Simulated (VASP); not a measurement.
Here is a VASP 6.6.1 calculation.

File POSCAR:

```
Si
1.0
    0.0000000000      2.7218511865      2.7218511865
    2.7218511865      0.0000000000      2.7218511865
    2.7218511865      2.7218511865      0.0000000000
Si
2
Direct
    0.5000000000      0.5000000000      0.5000000000
    0.7500000000      0.7500000000      0.7500000000
```

The input INCAR.step1:

```
SYSTEM = Si
  ALGO = Normal
  EDIFF = 1E-4
  ENCUT = 520
  GGA = PE
  ISMEAR = -1
  LASPH = .True.
  LCHARG = .False.
  LREAL = .False.
  LWAVE = .True.
  NBANDS = 11
  NELM = 60
  PREC = Accurate
  SIGMA = 0.05
```

INCAR.step2

```
SYSTEM = Si
  ALGO = Normal
  EDIFF = 1E-7
  ENCUT = 520
  ISIF = 2
  ISMEAR = -1
  ISTART = 1
  IVDW = 12
  LASPH = .True.
  LCHARG = .True.
  LELF = .True.
  LMIXTAU = .True.
  LREAL = .False.
  LVHAR = .True.
  LWAVE = .False.
  METAGGA = R2SCAN
  NBANDS = 11
  NELM = 60
  PREC = Accurate
  SIGMA = 0.05
  VDW_A1 = 0.49484001
  VDW_A2 = 5.73083694
  VDW_S6 = 1.0
  VDW_S8 = 0.78981345
```

KPOINTS

```
k-points
0
Gamma
  8 8 8
  0 0 0
```

Potentials or basis: VASP PAW PBE potentials, release 64 (Si).

Launch:

```bash
$ cat potpaw_PBE.64/Si/POTCAR > POTCAR
$ cp INCAR.step1 INCAR
$ mpirun -np 1 vasp_std > vasp.out
$ cp INCAR.step2 INCAR
$ mpirun -np 1 vasp_std > vasp.out
```

Q: What does it give for the pressure?

A: -1.2 GPa.

Q: Predict the band gap on the k mesh.

A: 0.83 eV, indirect (least direct gap 2.75 eV).

Q: Predict the dispersion energy per atom.

A: -0.146 eV.

Caveat: the PAW data sets were made with another functional, which shifts forces and pressure a little. r2SCAN opens gaps a little over a GGA but as a rule still falls short of measured ones.

Cost: the r2SCAN+D3(BJ) single point behind this (2 atoms in its input) took 2 min of wall time on one MPI rank of AMD EPYC 7R13. The host was shared, so the time is rough.
